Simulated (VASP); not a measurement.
# GaSn3 (Pm-3m) in VASP: single point with PBEsol

Aim: the single point of GaSn3 with PBEsol.

All numbers are computed with VASP 6.6.1; they aren't measurements. Logs are shortened: lines on timing, memory, paths and dates and some standing lists are left out, and cuts for length are marked.

### Step 1. The cell of the first run

It takes space group Pm-3m (No. 221, cubic). The conventional cell has a = 4.719 Å, b = 4.719 Å, c = 4.719 Å, α = 90.00°, β = 90.00°, γ = 90.00°. Within 4.4 Å of Ga (site symmetry m-3m) lie 12 Sn at 3.34 Å. Within 4.4 Å of Sn (site symmetry 4/mmm) lie 4 Ga at 3.34 Å and 8 Sn at 3.34 Å.

### Step 2. Single point, PBEsol (Ge replaced by Sn, lengths x 1.071, strained)

INCAR reads:

```
SYSTEM = GaSn3
PREC = Accurate
ENCUT = 520
EDIFF = 1E-6
ISMEAR = 0
SIGMA = 0.1
LREAL = .FALSE.
LASPH = .TRUE.
NELM = 100
ALGO = Normal
ISIF = 2
LWAVE = .FALSE.
LCHARG = .FALSE.
GGA = PS
NBANDS = 36
```

KPOINTS reads:

```
Automatic mesh
0
G
  10 10 10
  0 0 0
```

POSCAR reads:

```
GaSn3
1.0
    4.7186324695      0.0000000000      0.0000000000
    0.0000000000      4.7186324695      0.0000000000
    0.0000000000      0.0000000000      4.7186324695
Ga Sn
1 3
Direct
    0.0000000000      0.0000000000      0.0000000000
    0.0000000000      0.5000000000      0.5000000000
    0.5000000000      0.0000000000      0.5000000000
    0.5000000000      0.5000000000      0.0000000000
```

Potentials or basis: VASP PAW PBE potentials, release 64 (Ga_d, Sn_d).

Command:

```bash
> cat potpaw_PBE.64/Ga_d/POTCAR potpaw_PBE.64/Sn_d/POTCAR > POTCAR
> mpirun -np 1 vasp_std > vasp.out
```

OUTCAR:

```text
SYSTEM = GaSn3
   PREC = Accurate
   ENCUT = 520
   EDIFF = 1E-6
   ISMEAR = 0
   LREAL = .FALSE.
   LASPH = .TRUE.
   NELM = 100
   ISIF = 2
   GGA = PS

 ion  position               nearest neighbor table
   1  0.000  0.000  0.000-   2 3.34   3 3.34   4 3.34   2 3.34   3 3.34   2 3.34   4 3.34   2 3.34
                             3 3.34   4 3.34   3 3.34   4 3.34
   2  0.000  0.500  0.500-   1 3.34   3 3.34   4 3.34   1 3.34   4 3.34   1 3.34   3 3.34   1 3.34
                             3 3.34   4 3.34   4 3.34   3 3.34
   3  0.500  0.000  0.500-   1 3.34   2 3.34   4 3.34   1 3.34   4 3.34   2 3.34   4 3.34   4 3.34
                             1 3.34   2 3.34   1 3.34   2 3.34
   4  0.500  0.500  0.000-   1 3.34   2 3.34   3 3.34   2 3.34   3 3.34   1 3.34   3 3.34   3 3.34
                             1 3.34   2 3.34   2 3.34   1 3.34

  LATTYP: Found a simple cubic cell.
 ALAT       =     4.7186324695

  Lattice vectors:

 A1 = (   4.7186324695,   0.0000000000,   0.0000000000)
 A2 = (   0.0000000000,   4.7186324695,   0.0000000000)
 A3 = (   0.0000000000,   0.0000000000,   4.7186324695)

Analysis of symmetry for initial positions (statically):
=====================================================================
 Subroutine PRICEL returns:
 Original cell was already a primitive cell.

 Routine SETGRP: Setting up the symmetry group for a
 simple cubic supercell.

 Subroutine GETGRP returns: Found 48 space group operations
 (whereof 48 operations were pure point group operations)
 out of a pool of 48 trial point group operations.

The static configuration has the point symmetry O_h .

Analysis of symmetry for dynamics (positions and initial velocities):
=====================================================================
 Subroutine PRICEL returns:
 Original cell was already a primitive cell.

 Routine SETGRP: Setting up the symmetry group for a
 simple cubic supercell.

 Subroutine GETGRP returns: Found 48 space group operations
 (whereof 48 operations were pure point group operations)
 out of a pool of 48 trial point group operations.

The dynamic configuration has the point symmetry O_h .

 Subroutine INISYM returns: Found 48 space group operations
 (whereof 48 operations are pure point group operations),
 and found     1 'primitive' translations

----------------------------------------------------------------------------------------

                                     Primitive cell

  volume of cell :     105.0627

  direct lattice vectors                    reciprocal lattice vectors
     4.718632470  0.000000000  0.000000000     0.211925808  0.000000000  0.000000000
     0.000000000  4.718632470  0.000000000     0.000000000  0.211925808  0.000000000
     0.000000000  0.000000000  4.718632470     0.000000000  0.000000000  0.211925808

  length of vectors
     4.718632470  4.718632470  4.718632470     0.211925808  0.211925808  0.211925808

  position of ions in fractional coordinates (direct lattice)
     0.000000000  0.000000000  0.000000000
     0.000000000  0.500000000  0.500000000
     0.500000000  0.000000000  0.500000000
     0.500000000  0.500000000  0.000000000

  ion indices of the primitive-cell ions
   primitive index   ion index
                 1           1
                 2           2
                 3           3
                 4           4

----------------------------------------------------------------------------------------

 KPOINTS: Automatic mesh

Automatic generation of k-mesh.
 Grid dimensions read from file:
 generate k-points for:   10   10   10

 Generating k-lattice:

  Cartesian coordinates                     Fractional coordinates (reciprocal lattice)
     0.021192581  0.000000000  0.000000000     0.100000000  0.000000000  0.000000000
     0.000000000  0.021192581  0.000000000     0.000000000  0.100000000  0.000000000
     0.000000000  0.000000000  0.021192581     0.000000000  0.000000000  0.100000000

  Length of vectors
     0.021192581  0.021192581  0.021192581

  Shift w.r.t. Gamma in fractional coordinates (k-lattice)
     0.000000000  0.000000000  0.000000000

 Subroutine IBZKPT returns following result:
 ===========================================

 Found     56 irreducible k-points:

 Following reciprocal coordinates:
            Coordinates               Weight
  0.000000  0.000000  0.000000      1.000000
  0.100000  0.000000  0.000000      6.000000
  0.200000  0.000000  0.000000      6.000000
  0.300000  0.000000  0.000000      6.000000
  0.400000  0.000000  0.000000      6.000000
  0.500000  0.000000  0.000000      3.000000
[... 16 lines left out ...]
  0.200000  0.100000  0.100000     24.000000
  0.300000  0.100000  0.100000     24.000000
 [... further k-points ...]
   k-points           NKPTS =     56   k-points in BZ     NKDIM =     56   number of bands    NBANDS=     36
   number of dos      NEDOS =    301   number of ions     NIONS =      4
   total plane-waves  NPLWV =  46656
   dimension x,y,z NGX =    36 NGY =   36 NGZ =   36
   dimension x,y,z NGXF=    72 NGYF=   72 NGZF=   72
   ions per type =               1   3
   NGX,Y,Z   is equivalent  to a cutoff of  12.68, 12.68, 12.68 a.u.
   NGXF,Y,Z  is equivalent  to a cutoff of  25.37, 25.37, 25.37 a.u.
 SYSTEM =  GaSn3
   PREC   = accura    normal or accurate (medium, high low for compatibility)
   ISTART =      0    job   : 0-new  1-cont  2-samecut
   ICHARG =      2    charge: 1-file 2-atom 10-const
   ISPIN  =      1    spin polarized calculation?
   LNONCOLLINEAR =      F non collinear calculations
   LSORBIT =      F    spin-orbit coupling
   LASPH  =      T    aspherical Exc in radial PAW
   ENCUT  =  520.0 eV  38.22 Ry    6.18 a.u.   8.77  8.77  8.77*2*pi/ulx,y,z
   NELM   =    100;   NELMIN=  2; NELMDL= -5     # of ELM steps
   EDIFF  = 0.1E-05   stopping-criterion for ELM
   LREAL  =      F    real-space projection
   EDIFFG = 0.1E-04   stopping-criterion for IOM
   NSW    =      0    number of steps for IOM
   IBRION =     -1    ionic relax: 0-MD 1-quasi-New 2-CG
   NFREE  =      0    steps in history (QN), initial steepest desc. (CG)
   ISIF   =      2    stress and relaxation
   ISYM   =      2    0-nonsym 1-usesym 2-fastsym
   POTIM  = 0.5000    time-step for ionic-motion
   TEBEG  =    0.0;   TEEND  =   0.0 temperature during run
   PSTRESS=    0.0 pullay stress
   NELECT =      55.0000    total number of electrons
   NUPDOWN=      -1.0000    fix difference up-down
   EMIN   =  10.00;   EMAX   =-10.00  energy-range for DOS
   EFERMI =   0.00;   METHOD = LEGACY
   ISMEAR =     0;   SIGMA  =   0.10  broadening in eV -4-tet -1-fermi 0-gaus
   EFERMI_NEDOS =   21; number of points for ismear=-14 and -15
   IALGO  =     38    algorithm
   IMIX   =      4    mixing-type and parameters
     AMIX     =   0.40;   BMIX     =  1.00
     AMIX_MAG =   1.60;   BMIX_MAG =  1.00
  volume/ion in A,a.u.               =      26.27       177.25
  Fermi-wavevector in a.u.,A,eV,Ry     =   1.319409  2.493322 23.685582  1.740841
  Thomas-Fermi vector in A             =   2.449310
   LORBIT       =      0    0 simple, 1 ext, 2 COOP (PROOUT), +10 PAW based schemes
   GGA     = PS    functional components
   LHFCALC =     F    Hartree Fock is set to
   AEXX    =    0.0000 exact exchange contribution
   IVDW    =     0    specifies the selected vdW correction
   LEPSILON=     F    determine dielectric tensor
   LRPA    =     F    only Hartree local field effects (RPA)
 non-spin polarized calculation
 Gauss-broadening in eV      SIGMA  =   0.10
  energy-cutoff  :      520.00
  volume of cell :      105.06
 maximum number of plane-waves:      2872
 NGX is ok and might be reduce to    36
   NGX = 17   NGY = 17   NGZ = 17

 number of electron      54.9999960 magnetization

 Free energy of the ion-electron system (eV)
  ---------------------------------------------------
  ext. energy  EPLUGINS =         0.00000000
  ---------------------------------------------------
  free energy    TOTEN  =       -15.91631653 eV

  energy without entropy =      -15.90934699  energy(sigma->0) =      -15.91283176

 E-fermi :   6.9720     XC(G=0): -10.4104

 val. band max:        6.9701357474   @ k =   0.5000   0.5000   0.0000
 cond. band min:       6.9940175171   @ k =   0.5000   0.4000   0.0000
 fundamental gap:      0.0238817697
 Fermi energy:         6.9719949386

 k-point     1 :       0.0000    0.0000    0.0000
  band No.  band energies     occupation
      1     -14.5114      2.00000
      2     -14.5114      2.00000
      3     -14.5114      2.00000
      4     -14.4868      2.00000
      5     -14.4284      2.00000
      6     -14.4284      2.00000
[... 28 lines left out ...]
     35      12.9367      0.00000
     36      12.9376      0.00000

 k-point     2 :       0.1000    0.0000    0.0000
  band No.  band energies     occupation
      1     -14.5106      2.00000
      2     -14.5057      2.00000
      3     -14.5057      2.00000
      4     -14.4831      2.00000
      5     -14.4279      2.00000
      6     -14.4252      2.00000
[... 28 lines left out ...]
     35      13.2718      0.00000
     36      13.3091      0.00000

 k-point     3 :       0.2000    0.0000    0.0000
  band No.  band energies     occupation
      1     -14.5084      2.00000
      2     -14.4892      2.00000
      3     -14.4892      2.00000
      4     -14.4728      2.00000
      5     -14.4267      2.00000
      6     -14.4160      2.00000
[... 28 lines left out ...]
     35      13.4348      0.00000
     36      14.0567      0.00000
[... 742 lines left out ...]
 k-point    23 :       0.2000    0.1000    0.1000
  band No.  band energies     occupation
      1     -14.4994      2.00000
      2     -14.4867      2.00000
      3     -14.4844      2.00000
      4     -14.4639      2.00000
      5     -14.4213      2.00000
      6     -14.4127      2.00000
[... 28 lines left out ...]
     35      13.3453      0.00000
     36      13.7834      0.00000

 k-point    24 :       0.3000    0.1000    0.1000
  band No.  band energies     occupation
      1     -14.4962      2.00000
      2     -14.4673      2.00000
      3     -14.4623      2.00000
      4     -14.4463      2.00000
      5     -14.4194      2.00000
      6     -14.3983      2.00000
[... 28 lines left out ...]
     35      13.2456      0.00000
     36      13.7230      0.00000

 [... further k-points ...]

------------------------ aborting loop because EDIFF is reached ----------------------------------------

  FORCE on cell =-STRESS in cart. coord.  units (eV):
  Direction    XX          YY          ZZ          XY          YZ          ZX
  --------------------------------------------------------------------------------------
  -------------------------------------------------------------------------------------
  Total       -2.0744609     -2.0744609     -2.0744609      0.0000000      0.0000000     -0.0000000
  in kB      -31.6349661    -31.6349661    -31.6349661      0.0000000      0.0000000     -0.0000000
  external PRESSURE =     -31.6349661 kB  Pullay stress =       0.0000000 kB

 VOLUME and BASIS-vectors are now :
 -----------------------------------------------------------------------------
  energy-cutoff  :      520.00
  volume of cell :      105.06
      direct lattice vectors                 reciprocal lattice vectors
     4.718632470  0.000000000  0.000000000     0.211925808  0.000000000  0.000000000
     0.000000000  4.718632470  0.000000000     0.000000000  0.211925808  0.000000000
     0.000000000  0.000000000  4.718632470     0.000000000  0.000000000  0.211925808

 POSITION                                       TOTAL-FORCE (eV/Angst)
 -----------------------------------------------------------------------------------
      0.00000      0.00000      0.00000         0.000000      0.000000      0.000000
      0.00000      2.35932      2.35932         0.000000      0.000000      0.000000
      2.35932      0.00000      2.35932         0.000000      0.000000      0.000000
      2.35932      2.35932      0.00000         0.000000      0.000000      0.000000
 -----------------------------------------------------------------------------------
    total drift:                                0.000000      0.000000      0.000000

  FREE ENERGIE OF THE ION-ELECTRON SYSTEM (eV)
  ---------------------------------------------------
  free  energy   TOTEN  =       -15.9163165314 eV

  energy  without entropy=      -15.9093469884  energy(sigma->0) =      -15.91283176
```

It took 98 s on 1 thread of Intel Xeon Platinum 8259CL at 2.50GHz (Skylake/Cascade Lake), shared host; peak memory 0.31 GiB.

Results:

```
Free energy            : -15.9163 eV
Pressure               : -3.2 GPa
Band gap on the k mesh : zero (an odd number of electrons rules out a gap without spin polarisation)
```

Caveat: the cell differs from its parent crystal (Ge replaced by Sn, lengths x 1.071, strained); the cell stands under tension; the PAW data sets were made with another functional, which shifts forces and pressure a little; spin-orbit coupling is left out, which moves the levels of the heavy elements.

The gap in the log of VASP goes by the Fermi energy; the results here count the filled bands.